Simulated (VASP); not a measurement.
A run of VASP 6.6.1 is set up as follows.

File INCAR:

```
PREC = Accurate
ENCUT = 520
EDIFF = 1E-6
ISMEAR = -1
SIGMA = 0.1
LREAL = F
LASPH = T
NELM = 100
ALGO = Normal
ISIF = 2
LWAVE = F
LCHARG = F
GGA = PS
NBANDS = 18
```

The input KPOINTS:

```
Automatic mesh
0
Gamma
  14 14 14
```

File POSCAR:

```
ScCu
1.0
    3.1698645217      0.0000000000      0.0000000000
    0.0000000000      3.1698645217      0.0000000000
    0.0000000000      0.0000000000      3.1698645217
Sc Cu
1 1
Direct
    0.5000000000      0.5000000000      0.5000000000
    0.0000000000      0.0000000000      0.0000000000
```

Potentials or basis: VASP PAW PBE potentials, release 64 (Sc_sv, Cu).

The run is started by

```bash
$ cat potpaw_PBE.64/Sc_sv/POTCAR potpaw_PBE.64/Cu/POTCAR > POTCAR
$ mpirun -np 1 vasp_std > vasp.out
```

What does it give for the band gap on the k mesh?

None (metal or under the smearing width).

Predict the pressure.

4.4 GPa.

Caveat: the PAW data sets were made with another functional, which shifts forces and pressure a little.

Time and hardware: the PBEsol single point behind this (2 atoms in its input) took 17 s of wall time on one MPI rank of Intel Xeon 6975P-C (Granite Rapids). The host was shared with other jobs.
